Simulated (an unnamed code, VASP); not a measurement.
# Cross-check of MoSe2 between VASP and the unnamed code, part 2 of 2

Aim: how closely do two programs agree when they are given the same cell, functional and k mesh? The structure shown comes from an earlier run, which isn't shown and may have moved the atoms alone.

VASP 6.6.1 and the unnamed code.

So far: The structure; the unnamed code: elastic constants, PBEsol.

## Step 3: VASP: elastic constants, PBEsol

Level of this step: PBEsol, no spin polarisation; plane waves and PAW (Mo_sv, Se) (VASP).

The same cell, functional, mesh and smearing now go to VASP, with its own data sets.

Lines of VASP's logs that name or quote its potential files are left out.

File INCAR:

```
SYSTEM = MoSe2
PREC = Accurate
ENCUT = 500
EDIFF = 1E-08
NELM = 120
ISMEAR = 0
SIGMA = 0.02
LREAL = .FALSE.
ALGO = Normal
GGA = PS
NBANDS = 32
LASPH = .TRUE.
LORBIT = 11
LWAVE = .FALSE.
LCHARG = .FALSE.
ISIF = 3
IBRION = 6
NFREE = 2
POTIM = 0.015
NSW = 1
GGA_COMPAT = .FALSE.
EFERMI = MIDGAP
KPAR = 2
```

File POSCAR:

```
MoSe2
1.0
    3.2708221870      0.0000000000      0.0000000000
   -1.6354110935      2.8326151052      0.0000000000
    0.0000000000      0.0000000000     13.1177531033
Mo Se
2 4
Direct
    0.6666666666      0.3333333332      0.7500000000
    0.3333333332      0.6666666666      0.2500000000
    0.3333333332      0.6666666666      0.8768370807
    0.6666666666      0.3333333332      0.3768370807
    0.3333333332      0.6666666666      0.6231629193
    0.6666666666      0.3333333332      0.1231629193
```

File KPOINTS:

```
Automatic mesh
0
Gamma
9 9 2
0 0 0
```

PAW data sets: Mo_sv and Se (PBE family, release 64).

Run with:

```bash
$ mpirun -np 2 vasp_std
```

Numbers of over 12 decimals in the logs are rounded to 6 here.

The program printed:

```text
[banner, memory and clock lines left out]
running    2 mpi-ranks, on    1 nodes
 distrk:  each k-point on    1 cores,    2 groups
 distr:  one band on    1 cores,    1 groups

 POSCAR found type information on POSCAR MoSe
 POSCAR found :  2 types and       6 ions
|                                                                             |
|               ----> ADVICE to this user running VASP <----                  |
|                                                                             |
|     You enforced a specific xc type in the INCAR file but a different       |
|     [... a line on the potential file left out ...]
|     I HOPE YOU KNOW WHAT YOU ARE DOING!                                     |
|                                                                             |

 LDA part: xc-table for (Slater+PW92), standard interpolation
 POSCAR, INCAR and KPOINTS ok, starting setup
 FFT: planning ... GRIDC
 FFT: planning ... GRID_SOFT
 FFT: planning ... GRID
 WAVECAR not read
 entering main loop
       N       E                     dE             d eps       ncg     rms          rms(c)
DAV:   1     0.422654752002E+03    0.42265E+03   -0.28447E+04  1736   0.147E+03
DAV:   2    -0.216346709572E+02   -0.44429E+03   -0.43389E+03  1928   0.366E+02
DAV:   3    -0.449133016824E+02   -0.23279E+02   -0.22835E+02  1952   0.723E+01
DAV:   4    -0.453696770063E+02   -0.45638E+00   -0.45451E+00  1856   0.992E+00
DAV:   5    -0.453789164031E+02   -0.92394E-02   -0.92361E-02  1960   0.125E+00    0.271E+01
DAV:   6    -0.439928458426E+02    0.13861E+01   -0.13780E+01  1680   0.201E+01    0.756E+00
DAV:   7    -0.436446520200E+02    0.34819E+00   -0.88403E+00  1688   0.139E+01    0.696E+00
DAV:   8    -0.432646074101E+02    0.38004E+00   -0.14241E+00  1832   0.631E+00    0.178E+00
DAV:   9    -0.432667288455E+02   -0.21214E-02   -0.13210E-01  1960   0.174E+00    0.101E+00
DAV:  10    -0.432620220591E+02    0.47068E-02   -0.27355E-02  1896   0.994E-01    0.130E-01
DAV:  11    -0.432621726214E+02   -0.15056E-03   -0.95309E-04  1936   0.163E-01    0.620E-02
DAV:  12    -0.432621406057E+02    0.32016E-04   -0.27214E-04  1936   0.918E-02    0.179E-02
DAV:  13    -0.432621486220E+02   -0.80163E-05   -0.34345E-05  1856   0.295E-02    0.141E-02
DAV:  14    -0.432621488846E+02   -0.26262E-06   -0.65665E-06  2024   0.128E-02    0.189E-03
DAV:  15    -0.432621489695E+02   -0.84890E-07   -0.26890E-07  1872   0.265E-03    0.303E-03
DAV:  16    -0.432621489647E+02    0.48612E-08   -0.11142E-07  1880   0.190E-03    0.448E-04
DAV:  17    -0.432621489682E+02   -0.34879E-08   -0.10016E-08  1232   0.450E-04
   1 F= -.43262149E+02 E0= -.43262149E+02  d E =0.000000E+00
[... from here on, the cycles between the ionic steps are left out ...]
   2 F= -.43246347E+02 E0= -.43246347E+02  d E =0.000000E+00
  14 F= -.43260120E+02 E0= -.43260120E+02  d E =0.000000E+00
  15 F= -.43260120E+02 E0= -.43260120E+02  d E =0.000000E+00
  16 F= -.43259074E+02 E0= -.43259074E+02  d E =0.000000E+00
  17 F= -.43259074E+02 E0= -.43259074E+02  d E =0.000000E+00
  18 F= -.43261181E+02 E0= -.43261181E+02  d E =0.000000E+00
  19 F= -.43261181E+02 E0= -.43261181E+02  d E =0.000000E+00
  20 F= -.43261129E+02 E0= -.43261129E+02  d E =0.000000E+00
 Finite differences progress:
  Degree of freedom:  10/ 10
  Displacement:        1/  2
  Total:              19/ 20
 bond charge predicted
       N       E                     dE             d eps       ncg     rms          rms(c)
DAV:   1    -0.432580215528E+02    0.31073E-02   -0.81146E-01  1560   0.309E+00    0.543E-01
DAV:   2    -0.432597703624E+02   -0.17488E-02   -0.23177E-02  1904   0.574E-01    0.239E-01
DAV:   3    -0.432597275080E+02    0.42854E-04   -0.38597E-04  1712   0.106E-01    0.135E-01
DAV:   4    -0.432597200625E+02    0.74455E-05   -0.11644E-04  1864   0.517E-02    0.211E-02
DAV:   5    -0.432597163899E+02    0.36726E-05   -0.43486E-05  1888   0.361E-02    0.112E-02
DAV:   6    -0.432597149070E+02    0.14829E-05   -0.76696E-06  1920   0.132E-02    0.423E-03
DAV:   7    -0.432597147639E+02    0.14315E-06   -0.78297E-07  1856   0.424E-03    0.269E-03
DAV:   8    -0.432597147886E+02   -0.24720E-07   -0.17489E-07  1752   0.273E-03    0.656E-04
DAV:   9    -0.432597147834E+02    0.52160E-08   -0.37601E-08  1456   0.953E-04
  21 F= -.43259715E+02 E0= -.43259715E+02  d E =0.000000E+00
 Finite differences progress:
  Degree of freedom:  10/ 10
  Displacement:        2/  2
  Total:              20/ 20
```

Hardware: 2 MPI ranks of Intel Xeon Platinum 8581C at 2.30GHz (Emerald Rapids), shared host.

From OUTCAR (step 3):

```text
ion  position               nearest neighbor table
   1  0.667  0.333  0.750-   3 2.52   5 2.52   3 2.52   5 2.52   3 2.52   5 2.52
   2  0.333  0.667  0.250-   4 2.52   6 2.52   4 2.52   6 2.52   4 2.52   6 2.52
   3  0.333  0.667  0.877-   1 2.52   1 2.52   1 2.52
   4  0.667  0.333  0.377-   2 2.52   2 2.52   2 2.52
   5  0.333  0.667  0.623-   1 2.52   1 2.52   1 2.52
   6  0.667  0.333  0.123-   2 2.52   2 2.52   2 2.52

  LATTYP: Found a hexagonal cell.
 ALAT       =     3.2708221870
 C/A-ratio  =     4.0105369089

 Subroutine GETGRP returns: Found 24 space group operations
 (whereof 12 operations were pure point group operations)

The static configuration has the point symmetry D_3d.
 The point group associated with its full space group is D_6h.

 Found     24 irreducible k-points:

   k-points           NKPTS =     24   k-points in BZ     NKDIM =     24   number of bands    NBANDS=     32

   dimension x,y,z NGX =    24 NGY =   24 NGZ =   96
   dimension x,y,z NGXF=    48 NGYF=   48 NGZF=  192

   ENCUT  =  500.0 eV  36.75 Ry    6.06 a.u.   5.96  5.96 23.92*2*pi/ulx,y,z

   NELECT =      52.0000    total number of electrons

 k-points in reciprocal lattice and weights: Automatic mesh
   0.00000000  0.00000000  0.00000000       0.006
   0.11111111  0.00000000  0.00000000       0.037
   0.22222222 -0.00000000  0.00000000       0.037
   0.33333333  0.00000000  0.00000000       0.037
   0.44444444 -0.00000000  0.00000000       0.037
   0.11111111  0.11111111  0.00000000       0.037
   0.22222222  0.11111111  0.00000000       0.074
   0.33333333  0.11111111  0.00000000       0.074
   0.44444444  0.11111111  0.00000000       0.037
[...]
0.33333333  0.22222222  0.50000000       0.074
   0.33333333  0.33333333  0.50000000       0.012

 average (electrostatic) potential at core
       1 -75.3700       2 -75.3680       3 -52.0298       4 -52.0224       5 -52.0323
       6 -52.0204

 E-fermi :   6.6977

 k-point     1 :       0.0000    0.0000    0.0000
  band No.  band energies     occupation
    ...
     22       4.7644      2.00000
     23       4.7644      2.00000
     24       5.1137      2.00000
     25       5.3076      2.00000
     26       6.2041      2.00000
     27       8.8257      0.00000
     28       8.8257      0.00000
     29       8.8805      0.00000
     30       8.8805      0.00000
     31       9.0396      0.00000
    ...

 k-point     2 :       0.1111    0.0000    0.0000
  band No.  band energies     occupation
    ...
     22       4.4913      2.00000
     23       4.7350      2.00000
     24       5.1507      2.00000
     25       5.5762      2.00000
     26       5.9448      2.00000
     27       8.3867      0.00000
     28       8.4317      0.00000
     29       8.5247      0.00000
     30       8.6491      0.00000
     31       8.7563      0.00000
    ...

 k-point     3 :       0.2222   -0.0000    0.0000
  band No.  band energies     occupation
    ...
     22       4.3547      2.00000
     23       4.3805      2.00000
     24       5.0434      2.00000
     25       5.1095      2.00000
     26       5.2375      2.00000
     27       7.5092      0.00000
     28       8.2051      0.00000
     29       8.2334      0.00000
     30       8.2930      0.00000
     31       8.4513      0.00000
    ...

 Eigenvectors and eigenvalues of the dynamical matrix
 ----------------------------------------------------

   1 f  =   10.604774 THz    66.631757 2PiTHz  353.737168 cm-1    43.857799 meV
             X         Y         Z           dx          dy          dz
      1.635411  0.944205  9.838315    -0.000000    0.000000    0.557892
     -0.000000  1.888410  3.279438    -0.000000   -0.000000   -0.557892
     -0.000000  1.888410 11.502132     0.000000   -0.000000   -0.307211
      1.635411  0.944205  4.943256     0.000000    0.000000    0.307211
     -0.000000  1.888410  8.174497     0.000000   -0.000000   -0.307211
      1.635411  0.944205  1.615621     0.000000    0.000000    0.307211

   2 f  =   10.528009 THz    66.149434 2PiTHz  351.176595 cm-1    43.540329 meV
             X         Y         Z           dx          dy          dz
      1.635411  0.944205  9.838315    -0.000000    0.000000    0.557690
     -0.000000  1.888410  3.279438     0.000000    0.000000    0.557690
     -0.000000  1.888410 11.502132     0.000000   -0.000000   -0.307394
      1.635411  0.944205  4.943256    -0.000000   -0.000000   -0.307394
     -0.000000  1.888410  8.174497     0.000000   -0.000000   -0.307394
      1.635411  0.944205  1.615621    -0.000000   -0.000000   -0.307394

   3 f  =    8.579794 THz    53.908434 2PiTHz  286.191116 cm-1    35.483160 meV
             X         Y         Z           dx          dy          dz
      1.635411  0.944205  9.838315    -0.557790   -0.000043   -0.000000
     -0.000000  1.888410  3.279438    -0.557790   -0.000043   -0.000000
     -0.000000  1.888410 11.502132     0.307303    0.000024   -0.000000
      1.635411  0.944205  4.943256     0.307303    0.000024    0.000000
     -0.000000  1.888410  8.174497     0.307303    0.000024    0.000000
      1.635411  0.944205  1.615621     0.307303    0.000024   -0.000000

   4 f  =    8.579794 THz    53.908434 2PiTHz  286.191116 cm-1    35.483160 meV
             X         Y         Z           dx          dy          dz
      1.635411  0.944205  9.838315     0.000043   -0.557790    0.000000
     -0.000000  1.888410  3.279438     0.000043   -0.557790    0.000000
     -0.000000  1.888410 11.502132    -0.000024    0.307303   -0.000000
      1.635411  0.944205  4.943256    -0.000024    0.307303   -0.000000
     -0.000000  1.888410  8.174497    -0.000024    0.307303    0.000000
      1.635411  0.944205  1.615621    -0.000024    0.307303   -0.000000

   5 f  =    8.577496 THz    53.893997 2PiTHz  286.114468 cm-1    35.473657 meV
             X         Y         Z           dx          dy          dz
      1.635411  0.944205  9.838315    -0.558326   -0.000034    0.000000
     -0.000000  1.888410  3.279438     0.558326    0.000034    0.000000
     -0.000000  1.888410 11.502132     0.306816    0.000019   -0.000000
      1.635411  0.944205  4.943256    -0.306816   -0.000019   -0.000000
     -0.000000  1.888410  8.174497     0.306816    0.000019    0.000000
      1.635411  0.944205  1.615621    -0.306816   -0.000019    0.000000

   6 f  =    8.577496 THz    53.893997 2PiTHz  286.114468 cm-1    35.473657 meV
             X         Y         Z           dx          dy          dz
      1.635411  0.944205  9.838315    -0.000034    0.558326   -0.000000
     -0.000000  1.888410  3.279438     0.000034   -0.558326    0.000000
     -0.000000  1.888410 11.502132     0.000019   -0.306816    0.000000
      1.635411  0.944205  4.943256    -0.000019    0.306816   -0.000000
     -0.000000  1.888410  8.174497     0.000019   -0.306816   -0.000000
      1.635411  0.944205  1.615621    -0.000019    0.306816   -0.000000

   7 f  =    7.270359 THz    45.681014 2PiTHz  242.513076 cm-1    30.067776 meV
             X         Y         Z           dx          dy          dz
      1.635411  0.944205  9.838315     0.000000    0.000000   -0.000000
     -0.000000  1.888410  3.279438    -0.000000   -0.000000   -0.000000
     -0.000000  1.888410 11.502132    -0.000000   -0.000000   -0.500000
      1.635411  0.944205  4.943256     0.000000    0.000000   -0.500000
     -0.000000  1.888410  8.174497     0.000000    0.000000    0.500000
      1.635411  0.944205  1.615621    -0.000000   -0.000000    0.500000

   8 f  =    7.232566 THz    45.443551 2PiTHz  241.252424 cm-1    29.911475 meV
             X         Y         Z           dx          dy          dz
      1.635411  0.944205  9.838315    -0.000000   -0.000000    0.000000
     -0.000000  1.888410  3.279438    -0.000000   -0.000000   -0.000000
     -0.000000  1.888410 11.502132     0.000000    0.000000    0.500000
      1.635411  0.944205  4.943256     0.000000    0.000000   -0.500000
     -0.000000  1.888410  8.174497    -0.000000   -0.000000   -0.500000
      1.635411  0.944205  1.615621    -0.000000   -0.000000    0.500000

   9 f  =    5.054404 THz    31.757755 2PiTHz  168.596757 cm-1    20.903324 meV
             X         Y         Z           dx          dy          dz
      1.635411  0.944205  9.838315     0.000000    0.000000    0.000000
     -0.000000  1.888410  3.279438     0.000000   -0.000000   -0.000000
     -0.000000  1.888410 11.502132     0.500000    0.000132   -0.000000
      1.635411  0.944205  4.943256     0.500000    0.000132   -0.000000
     -0.000000  1.888410  8.174497    -0.500000   -0.000132    0.000000
      1.635411  0.944205  1.615621    -0.500000   -0.000132   -0.000000

  10 f  =    5.054404 THz    31.757755 2PiTHz  168.596757 cm-1    20.903324 meV
             X         Y         Z           dx          dy          dz
      1.635411  0.944205  9.838315    -0.000000    0.000000    0.000000
     -0.000000  1.888410  3.279438     0.000000   -0.000000   -0.000000
     -0.000000  1.888410 11.502132     0.000132   -0.500000    0.000000
      1.635411  0.944205  4.943256     0.000132   -0.500000   -0.000000
     -0.000000  1.888410  8.174497    -0.000132    0.500000   -0.000000
      1.635411  0.944205  1.615621    -0.000132    0.500000   -0.000000

  11 f  =    5.021510 THz    31.551078 2PiTHz  167.499544 cm-1    20.767287 meV
             X         Y         Z           dx          dy          dz
      1.635411  0.944205  9.838315     0.000000   -0.000000    0.000000
     -0.000000  1.888410  3.279438     0.000000    0.000000    0.000000
     -0.000000  1.888410 11.502132    -0.500000   -0.000058    0.000000
      1.635411  0.944205  4.943256     0.500000    0.000058   -0.000000
     -0.000000  1.888410  8.174497     0.500000    0.000058   -0.000000
      1.635411  0.944205  1.615621    -0.500000   -0.000058    0.000000

  12 f  =    5.021510 THz    31.551078 2PiTHz  167.499544 cm-1    20.767287 meV
             X         Y         Z           dx          dy          dz
      1.635411  0.944205  9.838315     0.000000    0.000000    0.000000
     -0.000000  1.888410  3.279438    -0.000000    0.000000    0.000000
     -0.000000  1.888410 11.502132     0.000058   -0.500000    0.000000
      1.635411  0.944205  4.943256    -0.000058    0.500000    0.000000
     -0.000000  1.888410  8.174497    -0.000058    0.500000   -0.000000
      1.635411  0.944205  1.615621     0.000058   -0.500000    0.000000

  13 f  =    0.965764 THz     6.068077 2PiTHz   32.214436 cm-1     3.994079 meV
             X         Y         Z           dx          dy          dz
      1.635411  0.944205  9.838315    -0.000000   -0.000000    0.434462
     -0.000000  1.888410  3.279438    -0.000000    0.000000   -0.434462
     -0.000000  1.888410 11.502132    -0.000000   -0.000000    0.394489
      1.635411  0.944205  4.943256    -0.000000    0.000000   -0.394489
     -0.000000  1.888410  8.174497    -0.000000   -0.000000    0.394489
      1.635411  0.944205  1.615621    -0.000000    0.000000   -0.394489
    [... 43 further lines ...]
     -0.000000  1.888410  8.174497    -0.383720   -0.091232   -0.000000
      1.635411  0.944205  1.615621    -0.383720   -0.091232   -0.000000

 ELASTIC MODULI CONTR FROM IONIC RELAXATION (kBar)
 Direction    XX          YY          ZZ          XY          YZ          ZX
 --------------------------------------------------------------------------------
 XX        -381.2384   -233.3527   -842.7130     -0.0000      0.0000      0.0000
 YY        -233.3527   -381.2384   -842.7130      0.0000     -0.0000      0.0000
 ZZ        -842.7130   -842.7130  -2311.0171     -0.0000     -0.0000      0.0000
 XY          -0.0000      0.0000     -0.0000    -73.9428      0.0000     -0.0000
 YZ          -0.0000     -0.0000     -0.0000      0.0000  -1111.0650     -0.0000
 ZX           0.0000      0.0000      0.0000     -0.0000     -0.0000  -1111.0635
 --------------------------------------------------------------------------------

 TOTAL ELASTIC MODULI (kBar)
 Direction    XX          YY          ZZ          XY          YZ          ZX
 --------------------------------------------------------------------------------
 XX        1817.8116    406.5750     69.1329     -0.0000      0.0000      0.0000
 YY         406.5750   1817.8116     69.1329      0.0000     -0.0000      0.0000
 ZZ          69.1329     69.1329    282.0393     -0.0000     -0.0000      0.0000
 XY          -0.0000      0.0000     -0.0000    705.6183      0.0000      0.0000
 YZ          -0.0000     -0.0000     -0.0000      0.0000    135.1818     -0.0000
 ZX           0.0000      0.0000      0.0000     -0.0000     -0.0000    135.1825
 --------------------------------------------------------------------------------

 total charge
# of ion       s       p       d       tot
------------------------------------------
    1        2.281   6.192   3.982  12.455
    2        2.281   6.192   3.982  12.455
    3        1.480   2.326   0.067   3.873
    4        1.480   2.326   0.067   3.873
    5        1.480   2.326   0.067   3.873
    6        1.480   2.326   0.067   3.873
--------------------------------------------------
tot         10.480  21.688   8.233  40.401

[... 3 further parts left out ...]
```

CONTCAR:

```
MoSe2
   1.00000000000000
     3.2708221869999998    0.0000000000000000    0.0000000000000000
    -1.6354110934999999    2.8326151051999999    0.0000000000000000
     0.0000000000000000    0.0000000000000000   13.1177531033000001
  Mo              Se
     2     4
Direct
     0.6666666666000012    0.3333333332000024    0.7500000000000000
     0.3333333332000024    0.6666666666000012    0.2500000000000000
     0.3333333332000024    0.6666666666000013    0.8756935921862368
     0.6666666666000012    0.3333333332000024    0.3768370806999997
     0.3333333332000024    0.6666666666000012    0.6231629193000003
     0.6666666666000012    0.3333333332000024    0.1231629193000003
```

The last energy, forces, stress and levels in OUTCAR belong to the last displaced cell, not to the cell of POSCAR.

Levels, forces or a CONTCAR printed for this step are those of its last displaced cell, not of the structure at rest.

## Step 4: Side by side

Known differences besides the potentials themselves: the data sets hold 92 valence electrons in the unnamed code (on its default PAW (the set named soft_2) files) and 52 in VASP; the cutoff is 290 eV in the unnamed code and 500 eV in VASP; the unnamed code makes its cores anew for this functional, VASP keeps those of its PBE data sets; VASP takes each elastic constant from one size of strain, the unnamed code from those that its log lists; the unnamed code's log warns that its cutoff lies below the recommended one. Total energies have different zeros and are not compared.

Both answers:

```
 quantity  unnamed  VASP  difference
C11 (GPa)   183.2  181.8     +0.79 %
C22 (GPa)   183.2  181.8     +0.79 %
C33 (GPa)    31.4   28.2    +11.44 %
C12 (GPa)    41.1   40.7     +1.02 %
C13 (GPa)     7.6    6.9    +10.55 %
C23 (GPa)     7.6    6.9    +10.55 %
C44 (GPa)    13.3   13.5     -1.28 %
C55 (GPa)    13.3   13.5     -1.28 %
C66 (GPa)    71.1   70.6     +0.73 %
```

## Step 5: Results

| Item | Value |
| --- | --- |
| difference in C33 (elastic constants, PBEsol) | 11 % |

The difference in C33 is 11 % (elastic constants, PBEsol), beyond the 5 % picked in this series as the mark of a large difference. The data sets hold unlike numbers of valence electrons (92 in the unnamed code and 52 in VASP), so part of the differences may come from the potentials. Such differences can come from data sets, numerical settings and the points named under the comparisons, not from the functional's error against experiment.

[Lines on the potential files, build, host, timing and source positions are cut from VASP's logs without a mark.]

[Logs are printed without paths, hosts, clocks, repeated set-up lines and the standing remarks that a program may print on its own settings, such as how far it seeks lower states.]

[Hosts, paths, dates, database ids (printed as entryN), source tags and the programs' standing remarks are cut or masked in the printed files.]

[VASP runs that did not converge can be left out without a line of their own.]
